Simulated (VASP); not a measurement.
## Co2Si: magnetic orders

Is Co2Si a ferromagnet or an antiferromagnet at this level? The start is a cell from a database of measured crystal structures.

Program: VASP 6.6.1. Level of theory: PBE, spin-polarised from a ferromagnetic start; plane waves and PAW (Co, Si), in the first sound run; inputs show where later runs differ. Results are calculated unless marked as measured.

This is a report of a sequence of runs, with most program output left out.

## (1) Set-up

It takes space group Pnma (No. 62, orthorhombic). The conventional cell has a = 4.918 Å, b = 3.738 Å, c = 7.109 Å, α = 90.00°, β = 90.00°, γ = 90.00°. Nearest to Co lie 5 Si at 2.32 to 2.62 Å and 5 Co at 2.54 to 2.65 Å. Co has 5 Si at 2.34 to 2.57 Å and 5 Co at 2.50 to 2.59 Å nearest. Nearest to Si lie 10 Co at 2.32 to 2.62 Å. Farther neighbours are not listed.

Coordinates:

```cif
data_structure
_symmetry_space_group_name_H-M 'Pnma'
_symmetry_Int_Tables_number 62
_cell_length_a 4.9180
_cell_length_b 3.7380
_cell_length_c 7.1090
_cell_angle_alpha 90.000
_cell_angle_beta 90.000
_cell_angle_gamma 90.000
_cell_volume 130.69
loop_
_atom_site_label
_atom_site_type_symbol
_atom_site_symmetry_multiplicity
_atom_site_Wyckoff_symbol
_atom_site_fract_x
_atom_site_fract_y
_atom_site_fract_z
_atom_site_occupancy
Co1 Co 4 c 0.32600 0.75000 0.93800 1
Co2 Co 4 c 0.46200 0.75000 0.28200 1
Si1 Si 4 c 0.79800 0.75000 0.88900 1
```

## (2) Relax in the ferromagnetic state

All later runs share one geometry, relaxed here from a start with parallel moments; where they turned over, the text says so.

INCAR

```
SYSTEM = Co2Si
PREC = Normal
ENCUT = 350
EDIFF = 1E-05
NELM = 120
ISMEAR = 1
SIGMA = 0.1
LREAL = .FALSE.
ALGO = Normal
GGA = PE
NBANDS = 72
ISPIN = 2
MAGMOM = 2 2 2 2 2 2 2 2 0 0 0 0
LASPH = .TRUE.
LMAXMIX = 4
LORBIT = 11
LWAVE = .FALSE.
LCHARG = .FALSE.
IBRION = 2
NSW = 30
ISIF = 3
EDIFFG = -0.02
POTIM = 0.4
```

POSCAR

```
Co2Si
1.0
    4.9180000000      0.0000000000      0.0000000000
    0.0000000000      3.7380000000      0.0000000000
    0.0000000000      0.0000000000      7.1090000000
Co Si
8 4
Direct
    0.3260000000      0.7500000000      0.9380000000
    0.6740000000      0.2500000000      0.0620000000
    0.1740000000      0.2500000000      0.4380000000
    0.8260000000      0.7500000000      0.5620000000
    0.4620000000      0.7500000000      0.2820000000
    0.5380000000      0.2500000000      0.7180000000
    0.0380000000      0.2500000000      0.7820000000
    0.9620000000      0.7500000000      0.2180000000
    0.7980000000      0.7500000000      0.8890000000
    0.2020000000      0.2500000000      0.1110000000
    0.7020000000      0.2500000000      0.3890000000
    0.2980000000      0.7500000000      0.6110000000
```

KPOINTS

```
Automatic mesh
0
Gamma
4 5 3
0 0 0
```

The projector-augmented-wave data sets are Co and Si (PBE family, release 64).

Run with:

```
$ mpirun -np 1 vasp_std
```

The job ended after 13 min (1 MPI rank of AMD EPYC 9R45, shared host; peak memory 0.22 GiB).

The magnetic state follows from one typed start and may not be the lowest. The k-mesh is coarse for a metal. The run keeps the 8 symmetry operations of its start, so it cannot find a distortion of lower symmetry.

Relaxation path:

```tsv
step	energy less that of the first step (eV)	largest force (eV/Å)	pressure (GPa)	volume (Å³)
1	0.0000	0.2690	-5.88	130.69
2	-0.0290	0.1525	5.12	124.73
3	-0.0668	0.2040	0.80	127.26
4	-0.0662	0.2102	-0.12	127.54
5	-0.0665	0.2076	-0.26	127.43
6	-0.0667	0.2059	-0.09	127.35
7	-0.0716	0.1249	-0.09	127.38
8	-0.0744	0.1173	-0.21	127.43
9	-0.0777	0.0677	0.19	127.21
10	-0.0789	0.0511	0.62	126.97
11	-0.0798	0.0435	-0.39	127.49
12	-0.0800	0.0362	-0.14	127.33
13	-0.0800	0.0378	-0.11	127.31
14	-0.0804	0.0218	-0.02	127.28
15	-0.0806	0.0150	0.02	127.26
```

```tsv
conventional cell, symmetrised	before	after	change
a (Å)	4.918	4.876	-0.8 %
b (Å)	3.738	3.712	-0.7 %
c (Å)	7.109	7.030	-1.1 %
volume (Å³/atom)	10.89	10.61	-2.6 %
```

The atoms that moved most (Å, as changes of fractional coordinates times the final cell):

```tsv
atom	dx	dy	dz	length
Si10	0.005	0.000	-0.038	0.039
Si11	0.005	0.000	0.038	0.039
Si12	-0.005	0.000	-0.038	0.039
Si9	-0.005	0.000	0.038	0.039
Co2	0.000	0.000	0.016	0.016
Co1	0.000	0.000	-0.016	0.016
Co3	0.000	0.000	-0.016	0.016
Co4	0.000	0.000	0.016	0.016
```

The relaxed structure:

```
Co Si
1.0
     4.87635    0.00000    0.00000
     0.00000    3.71228    0.00000
     0.00000    0.00000    7.03010
Co Si
8 4
Cartesian
  1.5899 2.7842 6.5778
  3.2865 0.9281 0.4523
  0.8483 0.9281 3.0627
  4.0281 2.7842 3.9674
  2.2641 2.7842 1.9823
  2.6123 0.9281 5.0478
  0.1741 0.9281 5.4973
  4.7023 2.7842 1.5328
  3.8860 2.7842 6.2881
  0.9904 0.9281 0.7420
  3.4285 0.9281 2.7730
  1.4478 2.7842 4.2571
```

Numbers from this step:

```
electronic cycles                                 : 107
electrons                                         : 88
free energy (TOTEN)                               : -83.4849 eV
energy at zero smearing                           : -83.4875 eV
Fermi energy                                      : 11.60 eV
moment of the cell, from the last line of the log : 2.731 μB
labelled metallic, from the levels on this mesh   : yes
```

Spin moment in the PAW sphere by atom:

```tsv
atom	spin moment in the PAW sphere (μB)
Co1	0.272
Co2	0.272
Co3	0.272
Co4	0.272
Co5	0.468
Co6	0.468
Co7	0.468
Co8	0.468
Si9	-0.020
Si10	-0.020
Si11	-0.020
Si12	-0.020
```

The run ended after 15 ionic steps, 0.081 eV below its first step, once forces and stress met EDIFFG = -0.02.

## (3) Magnetic order, start order fm, signs ++++++++

This step: PBE, spin-polarised, from parallel moments; plane waves and PAW (Co, Si) (VASP 6.6.1).

Each run starts from other signs of the moments at the same geometry and cutoff; gentle mixing helps it keep them. Any wave vector in a name is a fraction of the reciprocal vectors of the first cell as typed.

INCAR

```
SYSTEM = Co2Si
PREC = Normal
ENCUT = 350
EDIFF = 1E-06
NELM = 150
ISMEAR = 1
SIGMA = 0.1
LREAL = .FALSE.
ALGO = Normal
GGA = PE
NBANDS = 70
ISPIN = 2
MAGMOM = 2 2 2 2 2 2 2 2 0 0 0 0
LASPH = .TRUE.
LMAXMIX = 4
LORBIT = 11
LWAVE = .FALSE.
LCHARG = .TRUE.
AMIX = 0.2
BMIX = 1E-04
AMIX_MAG = 0.8
BMIX_MAG = 1E-04
```

POSCAR

```
Co2Si
1.0
    4.8763540836      0.0000000000      0.0000000000
    0.0000000000      3.7122773625      0.0000000000
    0.0000000000      0.0000000000      7.0300985045
Co Si
8 4
Direct
    0.3260400055      0.7500000000      0.9356589036
    0.6739599945      0.2500000000      0.0643410964
    0.1739599945      0.2500000000      0.4356589036
    0.8260400055      0.7500000000      0.5643410964
    0.4643004775      0.7500000000      0.2819690205
    0.5356995225      0.2500000000      0.7180309795
    0.0356995225      0.2500000000      0.7819690205
    0.9643004775      0.7500000000      0.2180309795
    0.7969070658      0.7500000000      0.8944470757
    0.2030929342      0.2500000000      0.1055529243
    0.7030929342      0.2500000000      0.3944470757
    0.2969070658      0.7500000000      0.6055529243
```

KPOINTS is that of step 2.

Run with:

```
$ mpirun -np 1 vasp_std
```

It took 1.8 min on 1 MPI rank; peak memory 0.21 GiB.

Numbers from this step:

```yaml
electronic_cycles: 19
free_energy_toten: -83.4741 eV
energy_at_zero_smearing: -83.4768 eV
moment_of_the_cell_from_the_last_line_of_the_log: 2.732 μB
```

Spin density in the ac plane at fractional y = 0.250, with atoms of Co and Si within 0.2 Å of it.

Values in e/Å³, 20 rows by 14 columns, each cell a mean:
```
 0.00  0.00 -0.01 -0.01  0.00  0.00  0.00  0.00  0.01  0.03  0.04  0.01  0.00  0.00
 0.03  0.01  0.00  0.00  0.00  0.00  0.00  0.00  0.00  0.00  0.00  0.00  0.00  0.02
 0.23  0.14  0.04  0.00  0.00  0.00  0.00  0.01  0.01  0.00  0.00  0.00  0.02  0.13
 0.56  0.45  0.17  0.02  0.00  0.00  0.04  0.11  0.13  0.04  0.00  0.00  0.06  0.30
 0.61  0.51  0.21  0.02  0.00  0.04  0.23  0.45  0.41  0.15  0.01  0.00  0.06  0.32
 0.24  0.23  0.09  0.00  0.00  0.08  0.36  0.63  0.56  0.21  0.02  0.00  0.01  0.09
 0.03  0.04  0.01  0.00  0.00  0.04  0.21  0.37  0.28  0.08  0.01  0.00  0.00  0.01
 0.00  0.00  0.00  0.00  0.00  0.01  0.05  0.09  0.05  0.01  0.00  0.00  0.00  0.00
 0.00  0.00  0.01  0.01  0.00  0.00  0.00  0.01  0.00  0.00  0.00  0.00  0.00  0.00
 0.01  0.06  0.12  0.11  0.03  0.00  0.00  0.00  0.00 -0.01 -0.01  0.00  0.00  0.00
 0.02  0.19  0.35  0.28  0.07  0.00  0.00 -0.01 -0.01  0.00  0.00  0.00 -0.01  0.00
 0.02  0.18  0.34  0.28  0.06  0.00  0.00 -0.01  0.00  0.00  0.00  0.00 -0.01  0.00
 0.02  0.09  0.14  0.11  0.03  0.00  0.00 -0.01 -0.01  0.00  0.00  0.00 -0.01  0.00
 0.00  0.01  0.02  0.01  0.00  0.00  0.00 -0.01 -0.01  0.00  0.00  0.00  0.00  0.00
 0.00  0.00  0.00  0.00  0.00  0.00  0.00  0.00  0.00  0.00  0.00  0.00  0.00  0.00
 0.00 -0.01  0.00  0.00  0.00  0.00  0.00  0.00  0.00  0.00  0.00  0.00  0.00  0.00
-0.01 -0.01  0.00  0.00  0.00  0.00  0.00  0.01  0.04  0.07  0.04  0.01  0.00  0.00
-0.01  0.00  0.00  0.00  0.00 -0.01  0.00  0.02  0.14  0.27  0.20  0.05  0.00  0.00
-0.01 -0.01  0.00  0.00  0.00 -0.01  0.00  0.02  0.19  0.40  0.30  0.07  0.00  0.00
 0.00 -0.01 -0.01 -0.01  0.00  0.00  0.00  0.01  0.12  0.24  0.19  0.06  0.00  0.00
```
Columns run along a (4.9 Å), rows up along c (7.0 Å). Atoms in or near the plane, at fractional coordinates: Co at (0.67, 0.06), Co at (0.17, 0.44), Co at (0.54, 0.72), Co at (0.04, 0.78), Si at (0.20, 0.11), Si at (0.70, 0.39).

Valence density in the ac plane at fractional y = 0.250, with atoms of Co and Si within 0.2 Å of it. It is the smooth field of the valence electrons, not physical close to the nuclei.

Ten even steps from '0' (0.0 e/Å³) to '9' (8.4 e/Å³), each cell a mean:
```
00000000011000
00000000000000
33100000000001
86200012100014
97200137620014
43100159820002
00000025410000
00000001100000
00000000000000
02321000000000
15972000000000
15872000000000
02331000000000
00000000000000
00000000000000
00000000000000
00000000121000
00000001365200
00000001597200
00000001364100
```
Columns run along a (4.9 Å), rows up along c (7.0 Å). Atoms in or near the plane, at fractional coordinates: Co at (0.67, 0.06), Co at (0.17, 0.44), Co at (0.54, 0.72), Co at (0.04, 0.78), Si at (0.20, 0.11), Si at (0.70, 0.39).

The largest moment at the end is 0.47 μB, and the moments of the cell sum to 2.73 μB.

## (4) Magnetic order, start order AFM 1, signs +--++--+

This step: PBE, spin-polarised, from moments of both signs; plane waves and PAW (Co, Si) (VASP 6.6.1).

INCAR, as its differences from that of step 3:

```diff
@@ -12,3 +12,3 @@
 ISPIN = 2
-MAGMOM = 2 2 2 2 2 2 2 2 0 0 0 0
+MAGMOM = 2 -2 -2 2 2 -2 -2 2 0 0 0 0
 LASPH = .TRUE.
```

POSCAR is that of step 3.

KPOINTS is that of step 3.

Run with:

```
$ mpirun -np 1 vasp_std
```

Run time: 2.2 min. Hardware: 1 MPI rank; peak memory 0.21 GiB.

This step gave:

```yaml
electronic_cycles: 22
free_energy_toten: -83.4004 eV
energy_at_zero_smearing: -83.3987 eV
fermi_energy: 11.63 eV
```

Spin moment in the PAW sphere by atom:

```tsv
atom	spin moment in the PAW sphere (μB)
Co1	-0.018
Co2	0.018
Co3	0.018
Co4	-0.018
Co5	0.229
Co6	-0.229
Co7	-0.229
Co8	0.229
Si9	0.002
Si10	-0.002
Si11	-0.002
Si12	0.002
```

Force by atom:

```tsv
atom	x (eV/Å)	y (eV/Å)	z (eV/Å)	size
Co1	0.014	0.000	-0.066	0.067
Co2	-0.014	0.000	0.066	0.067
Co3	-0.014	0.000	-0.066	0.067
Co4	0.014	0.000	0.066	0.067
Co5	-0.060	0.000	0.090	0.108
Co6	0.060	0.000	-0.090	0.108
Co7	0.060	0.000	0.090	0.108
Co8	-0.060	0.000	-0.090	0.108
Si9	0.029	0.000	-0.014	0.032
Si10	-0.029	0.000	0.014	0.032
Si11	-0.029	0.000	-0.014	0.032
Si12	0.029	0.000	0.014	0.032
```

Spin density in the ac plane at fractional y = 0.250, with atoms of Co and Si within 0.2 Å of it.

Ten even steps from '0' (-0.31 e/Å³) to '9' (0.03 e/Å³), each cell a mean:
```
99999999999999
88999999999998
66899998899987
12689987789984
01589852368984
55799730158997
88899854579998
99999988899999
99999999999999
98889999999999
99999999999999
99999999999999
98988999999999
99999999999999
99999999999999
99999999999999
99999999888899
99999999999999
99999999999999
99999999899999
```
Columns run along a (4.9 Å), rows up along c (7.0 Å). Atoms in or near the plane, at fractional coordinates: Co at (0.67, 0.06), Co at (0.17, 0.44), Co at (0.54, 0.72), Co at (0.04, 0.78), Si at (0.20, 0.11), Si at (0.70, 0.39).

Valence density in the ac plane at fractional y = 0.250, with atoms of Co and Si within 0.2 Å of it. It is the smooth field of the valence electrons, not physical close to the nuclei.

Ten even steps from '_' (0.0 e/Å³) to '@' (8.4 e/Å³), each cell a mean:
```
__________________....______
____________________________
----..____________________..
%%**::______..::..______..==
@@##::____..--##**::____..==
==--..____..++@@%%::______::
____________::++==..________
______________....__________
____________________________
__::--::..__________________
..++@@##::__________________
..++%%##::__________________
__::----..__________________
____________________________
____________________________
____________________________
________________..::..______
______________..--**++::____
______________..++@@##::____
______________..--**==..____
```
Columns run along a (4.9 Å), rows up along c (7.0 Å). Atoms in or near the plane, at fractional coordinates: Co at (0.67, 0.06), Co at (0.17, 0.44), Co at (0.54, 0.72), Co at (0.04, 0.78), Si at (0.20, 0.11), Si at (0.70, 0.39).

The largest moment at the end is 0.23 μB, and the moments of the cell sum to 0.00 μB.

## (5) Magnetic order, start order AFM 2, signs +-+--+-+

INCAR, as its differences from that of step 4:

```diff
@@ -12,3 +12,3 @@
 ISPIN = 2
-MAGMOM = 2 -2 -2 2 2 -2 -2 2 0 0 0 0
+MAGMOM = 2 -2 2 -2 -2 2 -2 2 0 0 0 0
 LASPH = .TRUE.
@@ -17,3 +17,3 @@
 LWAVE = .FALSE.
-LCHARG = .TRUE.
+LCHARG = .FALSE.
 AMIX = 0.2
```

POSCAR is that of step 4.

KPOINTS is that of step 4.

Run with:

```
$ mpirun -np 1 vasp_std
```

Wall time 1.9 min (1 MPI rank); peak memory 0.21 GiB.

The largest moment at the end is 0.01 μB, and the moments of the cell sum to 0.00 μB.

## (6) Magnetic order, start order AFM 3, signs ++----++

INCAR, as its differences from that of step 5:

```diff
@@ -12,3 +12,3 @@
 ISPIN = 2
-MAGMOM = 2 -2 2 -2 -2 2 -2 2 0 0 0 0
+MAGMOM = 2 2 -2 -2 -2 -2 2 2 0 0 0 0
 LASPH = .TRUE.
```

POSCAR is that of step 5.

KPOINTS is that of step 5.

Run with:

```
$ mpirun -np 1 vasp_std
```

The job ended after 1.8 min (1 MPI rank; peak memory 0.21 GiB).

The largest moment at the end is 0.00 μB, and the moments of the cell sum to 0.00 μB.

## (7) Side by side

Times are for 1 MPI rank of AMD EPYC 9R45, shared host. The runs compared:

```tsv
no.	start order	energy at zero smearing less the lowest (eV)	moment of the cell, from the last line of the log (μB)	time	memory (GiB)
1	fm	0	2.732	1.8 min	0.21
2	afm 1	0.07807	0	2.2 min	0.21
3	afm 2	0.08380	0	1.9 min	0.21
4	afm 3	0.08381	0	1.8 min	0.21
```

## (8) No spin polarisation

This step: PBE, no spin polarisation; plane waves and PAW (Co, Si) (VASP 6.6.1).

A run without spin shows what magnetism as such gains.

INCAR, as its differences from that of step 6:

```diff
@@ -10,7 +10,4 @@
 GGA = PE
-NBANDS = 70
-ISPIN = 2
-MAGMOM = 2 2 -2 -2 -2 -2 2 2 0 0 0 0
+NBANDS = 56
 LASPH = .TRUE.
-LMAXMIX = 4
 LORBIT = 11
```

POSCAR is that of step 6.

KPOINTS is that of step 6.

Run with:

```
$ mpirun -np 1 vasp_std
```

Wall time 45 s (1 MPI rank); peak memory 0.15 GiB.

This run has no spin polarisation, so a moment on Co, if there is one, isn't seen.

Force by atom:

```tsv
atom	x (eV/Å)	y (eV/Å)	z (eV/Å)	size
Co1	0.0075	0.0000	-0.0608	0.0613
Co2	-0.0075	0.0000	0.0608	0.0613
Co3	-0.0075	0.0000	-0.0608	0.0613
Co4	0.0075	0.0000	0.0608	0.0613
Co5	-0.0485	0.0000	0.0646	0.0807
Co6	0.0485	0.0000	-0.0646	0.0807
Co7	0.0485	0.0000	0.0646	0.0807
Co8	-0.0485	0.0000	-0.0646	0.0807
Si9	0.0343	0.0000	-0.0191	0.0392
Si10	-0.0343	0.0000	0.0191	0.0392
Si11	-0.0343	0.0000	-0.0191	0.0392
Si12	0.0343	0.0000	0.0191	0.0392
```

Energy at zero smearing: -83.39296 eV.

## (9) Summary

This step: collinear magnetic orders, PBE; plane waves and PAW (VASP 6.6.1).

This step runs nothing: it gathers the runs above.

Numbers from this step:

```
mean moment in the lowest run : 0.3705 μB
```

Orders, by row:

```tsv
order	signs	energy above the lowest (meV/magnetic atom)	total moment (μB)	mean moment on carriers (μB)	gap on the mesh (eV)	signs at the end, of the atoms given a moment
fm	++++++++	0	2.732	0.3705	0	++++++++
afm 1	+--++--+	9.76	0	0.1235	0	0000+--+
afm 2	+-+--+-+	10.48	0	0.0045	0	+-+-+-+-
afm 3	++----++	10.48	0	0.002	0	--++--++
nm		10.48	0	0	0	-
```

## (10) Outcome

| Property | Result |
| --- | --- |
| mean moment in the lowest run | 0.371 μB |

**Reading.** The lowest run started as fm and holds 0.37 μB on average over the atoms that were given a moment; the next state, from afm 1, lies 9.8 meV a magnetic atom higher. It ends with the signs ++++++++ and a net moment of 2.73 μB a cell: the moments given at the start all parallel. The starts afm 1, afm 2 and afm 3 ended with other signs than typed, or lost moments. On this k mesh the moments and energy differences of a metal are not converged, and no denser mesh was tried, so the order found is tentative. No other collinear orders were tried, and their comparison leaves spin-orbit coupling out.

[Lines on the potential files, build, host, timing and source positions are cut from VASP's logs without a mark.]

[Logs are printed without paths, hosts, clocks, repeated set-up lines and the standing remarks that a program may print on its own settings, such as how far it seeks lower states.]

[Hosts, paths, dates, database ids (printed as entryN), source tags and the programs' standing remarks are cut or masked in the printed files.]

[In band tables of VASP the shares of atoms and orbitals are scaled to a sum of 1 inside the atoms' spheres.]

[Runs that stopped without an error message from VASP are left out.]
